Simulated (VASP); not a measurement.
# Li (Im-3m) in VASP: notebook, part 2 of 3

VASP 6.6.1. The steps go on from the part before.

### 4 Electric field gradients, PBE

This run uses another cell than the first one, of 21.44 Å³/atom.

File INCAR:

```
SYSTEM = Li
  PREC = Accurate
  ENCUT = 520
  EDIFF = 1E-8
  ISMEAR = -1
  SIGMA = 0.05
  LREAL = .False.
  LASPH = .True.
  NELM = 80
  ALGO = Normal
  ISIF = 2
  LWAVE = .False.
  LCHARG = .False.
  GGA = PE
  LEFG = .True.
  NBANDS = 8
```

File KPOINTS:

```
Automatic mesh
0
Gamma
  13 13 13
  0 0 0
```

File POSCAR:

```
Li
1.0
   -1.7500000000      1.7500000000      1.7500000000
    1.7500000000     -1.7500000000      1.7500000000
    1.7500000000      1.7500000000     -1.7500000000
Li
1
Direct
    0.0000000000      0.0000000000      0.0000000000
```

Potentials or basis: VASP PAW PBE potentials, release 64 (Li_sv).

The run is started by

```bash
cat potpaw_PBE.64/Li_sv/POTCAR > POTCAR
mpirun -np 1 vasp_std > vasp.out
```

OUTCAR:

```text
SYSTEM = Li
   PREC = Accurate
   ENCUT = 520
   EDIFF = 1E-8
   ISMEAR = -1
   LREAL = .False.
   LASPH = .True.
   NELM = 80
   ISIF = 2
   GGA = PE

 ion  position               nearest neighbor table
   1  0.000  0.000  0.000-

  LATTYP: Found a body centered cubic cell.
 ALAT       =     3.5000000000

  Lattice vectors:

 A1 = (  -1.7500000000,   1.7500000000,   1.7500000000)
 A2 = (   1.7500000000,  -1.7500000000,   1.7500000000)
 A3 = (   1.7500000000,   1.7500000000,  -1.7500000000)

Analysis of symmetry for initial positions (statically):
=====================================================================
 Subroutine PRICEL returns:
 Original cell was already a primitive cell.

 Routine SETGRP: Setting up the symmetry group for a
 body centered cubic supercell.

 Subroutine GETGRP returns: Found 48 space group operations
 (whereof 48 operations were pure point group operations)
 out of a pool of 48 trial point group operations.

The static configuration has the point symmetry O_h .

Analysis of symmetry for dynamics (positions and initial velocities):
=====================================================================
 Subroutine PRICEL returns:
 Original cell was already a primitive cell.

 Routine SETGRP: Setting up the symmetry group for a
 body centered cubic supercell.

 Subroutine GETGRP returns: Found 48 space group operations
 (whereof 48 operations were pure point group operations)
 out of a pool of 48 trial point group operations.

The dynamic configuration has the point symmetry O_h .

 Subroutine INISYM returns: Found 48 space group operations
 (whereof 48 operations are pure point group operations),
 and found     1 'primitive' translations

----------------------------------------------------------------------------------------

                                     Primitive cell

  volume of cell :      21.4375

  direct lattice vectors                    reciprocal lattice vectors
    -1.750000000  1.750000000  1.750000000     0.000000000  0.285714286  0.285714286
     1.750000000 -1.750000000  1.750000000     0.285714286  0.000000000  0.285714286
     1.750000000  1.750000000 -1.750000000     0.285714286  0.285714286  0.000000000

  length of vectors
     3.031088913  3.031088913  3.031088913     0.404061018  0.404061018  0.404061018

  position of ions in fractional coordinates (direct lattice)
     0.000000000  0.000000000  0.000000000

  ion indices of the primitive-cell ions
   primitive index   ion index
                 1           1

----------------------------------------------------------------------------------------

 KPOINTS: Automatic mesh

Automatic generation of k-mesh.
 Grid dimensions read from file:
 generate k-points for:   13   13   13

 Generating k-lattice:

  Cartesian coordinates                     Fractional coordinates (reciprocal lattice)
     0.000000000  0.021978022  0.021978022     0.076923077  0.000000000  0.000000000
     0.021978022  0.000000000  0.021978022     0.000000000  0.076923077  0.000000000
[... 60 lines left out ...]
   EDIFFG = 0.1E-06   stopping-criterion for IOM
   NSW    =      0    number of steps for IOM
   IBRION =     -1    ionic relax: 0-MD 1-quasi-New 2-CG
   NFREE  =      0    steps in history (QN), initial steepest desc. (CG)
   ISIF   =      2    stress and relaxation
   ISYM   =      2    0-nonsym 1-usesym 2-fastsym
   POTIM  = 0.5000    time-step for ionic-motion
   TEBEG  =    0.0;   TEEND  =   0.0 temperature during run
   PSTRESS=    0.0 pullay stress
   NELECT =       3.0000    total number of electrons
   NUPDOWN=      -1.0000    fix difference up-down
   EMIN   =  10.00;   EMAX   =-10.00  energy-range for DOS
   EFERMI =   0.00;   METHOD = LEGACY
   ISMEAR =    -1;   SIGMA  =   0.05  broadening in eV -4-tet -1-fermi 0-gaus
   EFERMI_NEDOS =   21; number of points for ismear=-14 and -15
   IALGO  =     38    algorithm
   IMIX   =      4    mixing-type and parameters
     AMIX     =   0.40;   BMIX     =  1.00
     AMIX_MAG =   1.60;   BMIX_MAG =  1.00
  volume/ion in A,a.u.               =      21.44       144.67
  Fermi-wavevector in a.u.,A,eV,Ry     =   0.849944  1.606162  9.828924  0.722406
  Thomas-Fermi vector in A             =   1.965845
   LORBIT       =      0    0 simple, 1 ext, 2 COOP (PROOUT), +10 PAW based schemes
   GGA     = PE    functional components
   LHFCALC =     F    Hartree Fock is set to
   AEXX    =    0.0000 exact exchange contribution
   IVDW    =     0    specifies the selected vdW correction
   LEPSILON=     F    determine dielectric tensor
   LRPA    =     F    only Hartree local field effects (RPA)
 non-spin polarized calculation
  energy-cutoff  :      520.00
  volume of cell :       21.44
 maximum number of plane-waves:       603
   NGX = 11   NGY = 11   NGZ = 11

 number of electron       2.9999990 magnetization

 Free energy of the ion-electron system (eV)
  ---------------------------------------------------
  ext. energy  EPLUGINS =         0.00000000
  ---------------------------------------------------
  free energy    TOTEN  =        -1.90483268 eV

  energy without entropy =       -1.90105359  energy(sigma->0) =       -1.90294313

 E-fermi :   0.5256     XC(G=0):  -6.9094

 val. band max:        0.4957673480   @ k =  -0.3846   0.4615   0.0769
 cond. band min:       0.5540068281   @ k =   0.4615   0.0000   0.0000
 fundamental gap:      0.0582394801
 Fermi energy:         0.5255725889

 k-point     1 :       0.0000    0.0000    0.0000
  band No.  band energies     occupation
      1     -46.1539      2.00000
      2      -3.0140      2.00000
      3      14.5023      0.00000
      4      14.5023      0.00000
      5      14.5024      0.00000
      6      19.1608      0.00000
      7      19.1608      0.00000
      8      19.1608      0.00000
[... 243 lines left out ...]
 k-point    24 :       0.2308    0.0769    0.0769
  band No.  band energies     occupation
      1     -46.1426      2.00000
      2      -1.0439      2.00000
      3       7.2579      0.00000
      4      10.1194      0.00000
      5      10.5433      0.00000
      6      17.1367      0.00000
      7      17.7140      0.00000
      8      20.6670      0.00000

 [... further k-points ...]
[... 5 lines left out ...]
  --------------------------------------------------------------------------------------
  -------------------------------------------------------------------------------------
  Total       -0.1061374     -0.1061374     -0.1061374      0.0000000      0.0000000      0.0000000
  in kB       -7.9324056     -7.9324056     -7.9324056      0.0000000      0.0000000      0.0000000
  external PRESSURE =      -7.9324056 kB  Pullay stress =       0.0000000 kB

 VOLUME and BASIS-vectors are now :
 -----------------------------------------------------------------------------
  energy-cutoff  :      520.00
  volume of cell :       21.44
      direct lattice vectors                 reciprocal lattice vectors
    -1.750000000  1.750000000  1.750000000     0.000000000  0.285714286  0.285714286
     1.750000000 -1.750000000  1.750000000     0.285714286  0.000000000  0.285714286
     1.750000000  1.750000000 -1.750000000     0.285714286  0.285714286  0.000000000

 POSITION                                       TOTAL-FORCE (eV/Angst)
 -----------------------------------------------------------------------------------
      0.00000      0.00000      0.00000        -0.000000     -0.000000      0.000000
 -----------------------------------------------------------------------------------
    total drift:                               -0.000000      0.000000     -0.000000

  FREE ENERGIE OF THE ION-ELECTRON SYSTEM (eV)
  ---------------------------------------------------
  free  energy   TOTEN  =        -1.9048326804 eV

  energy  without entropy=       -1.9010535892  energy(sigma->0) =       -1.90294313

 Electric field gradients (V/A^2)
---------------------------------------------------------------------
 ion       V_xx      V_yy      V_zz      V_xy      V_xz      V_yz
---------------------------------------------------------------------
   1      -0.000    -0.000    -0.000     0.004     0.004     0.004
---------------------------------------------------------------------

 Electric field gradients after diagonalization (V/A^2)
 (convention: |V_zz| > |V_xx| > |V_yy|)
----------------------------------------------------------------------
 ion       V_xx      V_yy      V_zz     asymmetry (V_yy - V_xx)/ V_zz
----------------------------------------------------------------------
   1      -0.004    -0.004     0.008       0.000
----------------------------------------------------------------------

           NMR quadrupolar parameters

 Cq : quadrupolar parameter    Cq=e*Q*V_zz/h
 eta: asymmetry parameters     (V_yy - V_xx)/ V_zz
 Q  : nuclear electric quadrupole moment in mb (millibarn)
----------------------------------------------------------------------
 ion       Cq(MHz)       eta       Q (mb)
----------------------------------------------------------------------
   1       0.000       0.000       1.000
----------------------------------------------------------------------
```

Run time: 16 s. Hardware: 1 thread of Intel Xeon 8259CL, shared host; peak memory 0.13 GiB.

What came out:

| Quantity | Value |
| --- | --- |
| Free energy | -1.9048 eV |
| Band gap on the k mesh | zero (an odd number of electrons rules out a gap without spin polarisation) |
| Largest electric field gradient by atom | zero within the noise of the run |

Caveat: the cutoff is under 1.25 times the usual one of these potentials, so pressure, stress and relaxed cells hold a basis-set (Pulay) error.

### 5 Electric field gradients, PBE (21.01 Å³/atom)

This run uses another cell than the first one, of 21.01 Å³/atom.

File INCAR:

```
PREC = Accurate
ENCUT = 520
EDIFF = 1E-8
ISMEAR = -1
SIGMA = 0.05
LREAL = F
LASPH = T
NELM = 100
ALGO = Normal
ISIF = 2
LWAVE = F
LCHARG = F
GGA = PE
LEFG = T
NBANDS = 8
```

File KPOINTS:

```
Automatic mesh
0
Gamma
  13 13 13
```

File POSCAR:

```
Li
1.0
   -1.7382546797      1.7382546797      1.7382546797
    1.7382546797     -1.7382546797      1.7382546797
    1.7382546797      1.7382546797     -1.7382546797
Li
1
Direct
    0.0000000000      0.0000000000      0.0000000000
```

Potentials or basis: VASP PAW PBE potentials, release 64 (Li_sv).

The run is started by

```bash
cat potpaw_PBE.64/Li_sv/POTCAR > POTCAR
mpirun -np 1 vasp_std > vasp.out
```

OUTCAR:

```text
PREC = Accurate
   ENCUT = 520
   EDIFF = 1E-8
   ISMEAR = -1
   LREAL = F
   LASPH = T
   NELM = 100
   ISIF = 2
   GGA = PE

 ion  position               nearest neighbor table
   1  0.000  0.000  0.000-

  LATTYP: Found a body centered cubic cell.
 ALAT       =     3.4765093594

  Lattice vectors:

 A1 = (  -1.7382546797,   1.7382546797,   1.7382546797)
 A2 = (   1.7382546797,  -1.7382546797,   1.7382546797)
 A3 = (   1.7382546797,   1.7382546797,  -1.7382546797)

Analysis of symmetry for initial positions (statically):
=====================================================================
 Subroutine PRICEL returns:
 Original cell was already a primitive cell.

 Routine SETGRP: Setting up the symmetry group for a
 body centered cubic supercell.

 Subroutine GETGRP returns: Found 48 space group operations
 (whereof 48 operations were pure point group operations)
 out of a pool of 48 trial point group operations.

The static configuration has the point symmetry O_h .

Analysis of symmetry for dynamics (positions and initial velocities):
=====================================================================
 Subroutine PRICEL returns:
 Original cell was already a primitive cell.

 Routine SETGRP: Setting up the symmetry group for a
 body centered cubic supercell.

 Subroutine GETGRP returns: Found 48 space group operations
 (whereof 48 operations were pure point group operations)
 out of a pool of 48 trial point group operations.

The dynamic configuration has the point symmetry O_h .

 Subroutine INISYM returns: Found 48 space group operations
[... 144 lines left out ...]
 val. band max:        0.5498490127   @ k =  -0.3846   0.4615   0.0769
 cond. band min:       0.6042777371   @ k =   0.4615   0.0000   0.0000
 fundamental gap:      0.0544287244
 Fermi energy:         0.5804568393

 k-point     1 :       0.0000    0.0000    0.0000
  band No.  band energies     occupation
      1     -46.0642      2.00000
      2      -2.9859      2.00000
      3      14.7618      0.00000
      4      14.7618      0.00000
      5      14.7619      0.00000
      6      19.4604      0.00000
      7      19.4604      0.00000
      8      19.4605      0.00000
[... 243 lines left out ...]
 k-point    24 :       0.2308    0.0769    0.0769
  band No.  band energies     occupation
      1     -46.0521      2.00000
      2      -1.0011      2.00000
      3       7.4067      0.00000
      4      10.3005      0.00000
      5      10.7537      0.00000
      6      17.4169      0.00000
      7      18.0113      0.00000
      8      20.9863      0.00000

 [... further k-points ...]
[... 5 lines left out ...]
  --------------------------------------------------------------------------------------
  -------------------------------------------------------------------------------------
  Total       -0.0734463     -0.0734463     -0.0734463      0.0000000      0.0000000     -0.0000000
  in kB       -5.6011888     -5.6011888     -5.6011888      0.0000000      0.0000000     -0.0000000
  external PRESSURE =      -5.6011888 kB  Pullay stress =       0.0000000 kB

 VOLUME and BASIS-vectors are now :
 -----------------------------------------------------------------------------
  energy-cutoff  :      520.00
  volume of cell :       21.01
      direct lattice vectors                 reciprocal lattice vectors
    -1.738254680  1.738254680  1.738254680     0.000000000  0.287644846  0.287644846
     1.738254680 -1.738254680  1.738254680     0.287644846  0.000000000  0.287644846
     1.738254680  1.738254680 -1.738254680     0.287644846  0.287644846  0.000000000

 POSITION                                       TOTAL-FORCE (eV/Angst)
 -----------------------------------------------------------------------------------
      0.00000      0.00000      0.00000        -0.000000      0.000000      0.000000
 -----------------------------------------------------------------------------------
    total drift:                               -0.000000      0.000000     -0.000000

  FREE ENERGIE OF THE ION-ELECTRON SYSTEM (eV)
  ---------------------------------------------------
  free  energy   TOTEN  =        -1.9063665174 eV

  energy  without entropy=       -1.9026298014  energy(sigma->0) =       -1.90449816

 Electric field gradients (V/A^2)
---------------------------------------------------------------------
 ion       V_xx      V_yy      V_zz      V_xy      V_xz      V_yz
---------------------------------------------------------------------
   1       0.000     0.000    -0.000     0.005     0.005     0.005
---------------------------------------------------------------------

 Electric field gradients after diagonalization (V/A^2)
 (convention: |V_zz| > |V_xx| > |V_yy|)
----------------------------------------------------------------------
 ion       V_xx      V_yy      V_zz     asymmetry (V_yy - V_xx)/ V_zz
----------------------------------------------------------------------
   1      -0.005    -0.005     0.010       0.000
----------------------------------------------------------------------

           NMR quadrupolar parameters

 Cq : quadrupolar parameter    Cq=e*Q*V_zz/h
 eta: asymmetry parameters     (V_yy - V_xx)/ V_zz
 Q  : nuclear electric quadrupole moment in mb (millibarn)
----------------------------------------------------------------------
 ion       Cq(MHz)       eta       Q (mb)
----------------------------------------------------------------------
   1       0.000       0.000       1.000
----------------------------------------------------------------------
```

OSZICAR:

```text
N       E                     dE             d eps       ncg     rms          rms(c)
DAV:   1    -0.973274397678E-01   -0.97327E-01   -0.71060E+02  1352   0.257E+02
DAV:   2    -0.187923377415E+01   -0.17819E+01   -0.17505E+01  1984   0.346E+01
DAV:   3    -0.190777934958E+01   -0.28546E-01   -0.28545E-01  1520   0.328E+00
DAV:   4    -0.190807584066E+01   -0.29649E-03   -0.29649E-03  2016   0.315E-01
DAV:   5    -0.190807689762E+01   -0.10570E-05   -0.10570E-05  1632   0.157E-02    0.235E-01
DAV:   6    -0.190693070610E+01    0.11462E-02   -0.28550E-04  2192   0.675E-02    0.133E-01
DAV:   7    -0.190637038909E+01    0.56032E-03   -0.66650E-04  2136   0.102E-01    0.273E-02
DAV:   8    -0.190637003733E+01    0.35176E-06   -0.68562E-06  1440   0.189E-02    0.124E-03
DAV:   9    -0.190636758940E+01    0.24479E-05   -0.34997E-07  2168   0.538E-03    0.350E-04
DAV:  10    -0.190636659647E+01    0.99292E-06   -0.24090E-08  1456   0.103E-03    0.155E-04
DAV:  11    -0.190636654439E+01    0.52082E-07   -0.12799E-09   800   0.346E-04    0.381E-05
DAV:  12    -0.190636652225E+01    0.22142E-07   -0.24078E-10   768   0.153E-04    0.854E-06
DAV:  13    -0.190636651736E+01    0.48879E-08   -0.78759E-11   720   0.750E-05
   1 F= -.19063665E+01 E0= -.19044982E+01  d E =-.373672E-02
```

stdout:

```text
POSCAR found type information on POSCAR Li
 POSCAR found :  1 types and       1 ions
 scaLAPACK will be used
 LDA part: xc-table for (Slater+PW92), standard interpolation
 POSCAR, INCAR and KPOINTS ok, starting setup
 FFT: planning ... GRIDC
 FFT: planning ... GRID_SOFT
 FFT: planning ... GRID
 WAVECAR not read
 entering main loop
ion   1
```

It took 14 s on 1 thread of Intel Xeon 8259CL, shared host; peak memory 0.13 GiB.

Results:

| Item | Value |
| --- | --- |
| Free energy | -1.9064 eV |
| Band gap on the k mesh | zero (an odd number of electrons rules out a gap without spin polarisation) |
| Largest electric field gradient by atom | zero within the noise of the run |

Caveat: the cutoff is under 1.25 times the usual one of these potentials, so pressure, stress and relaxed cells hold a basis-set (Pulay) error.

(Continued in part 3 of 3.)
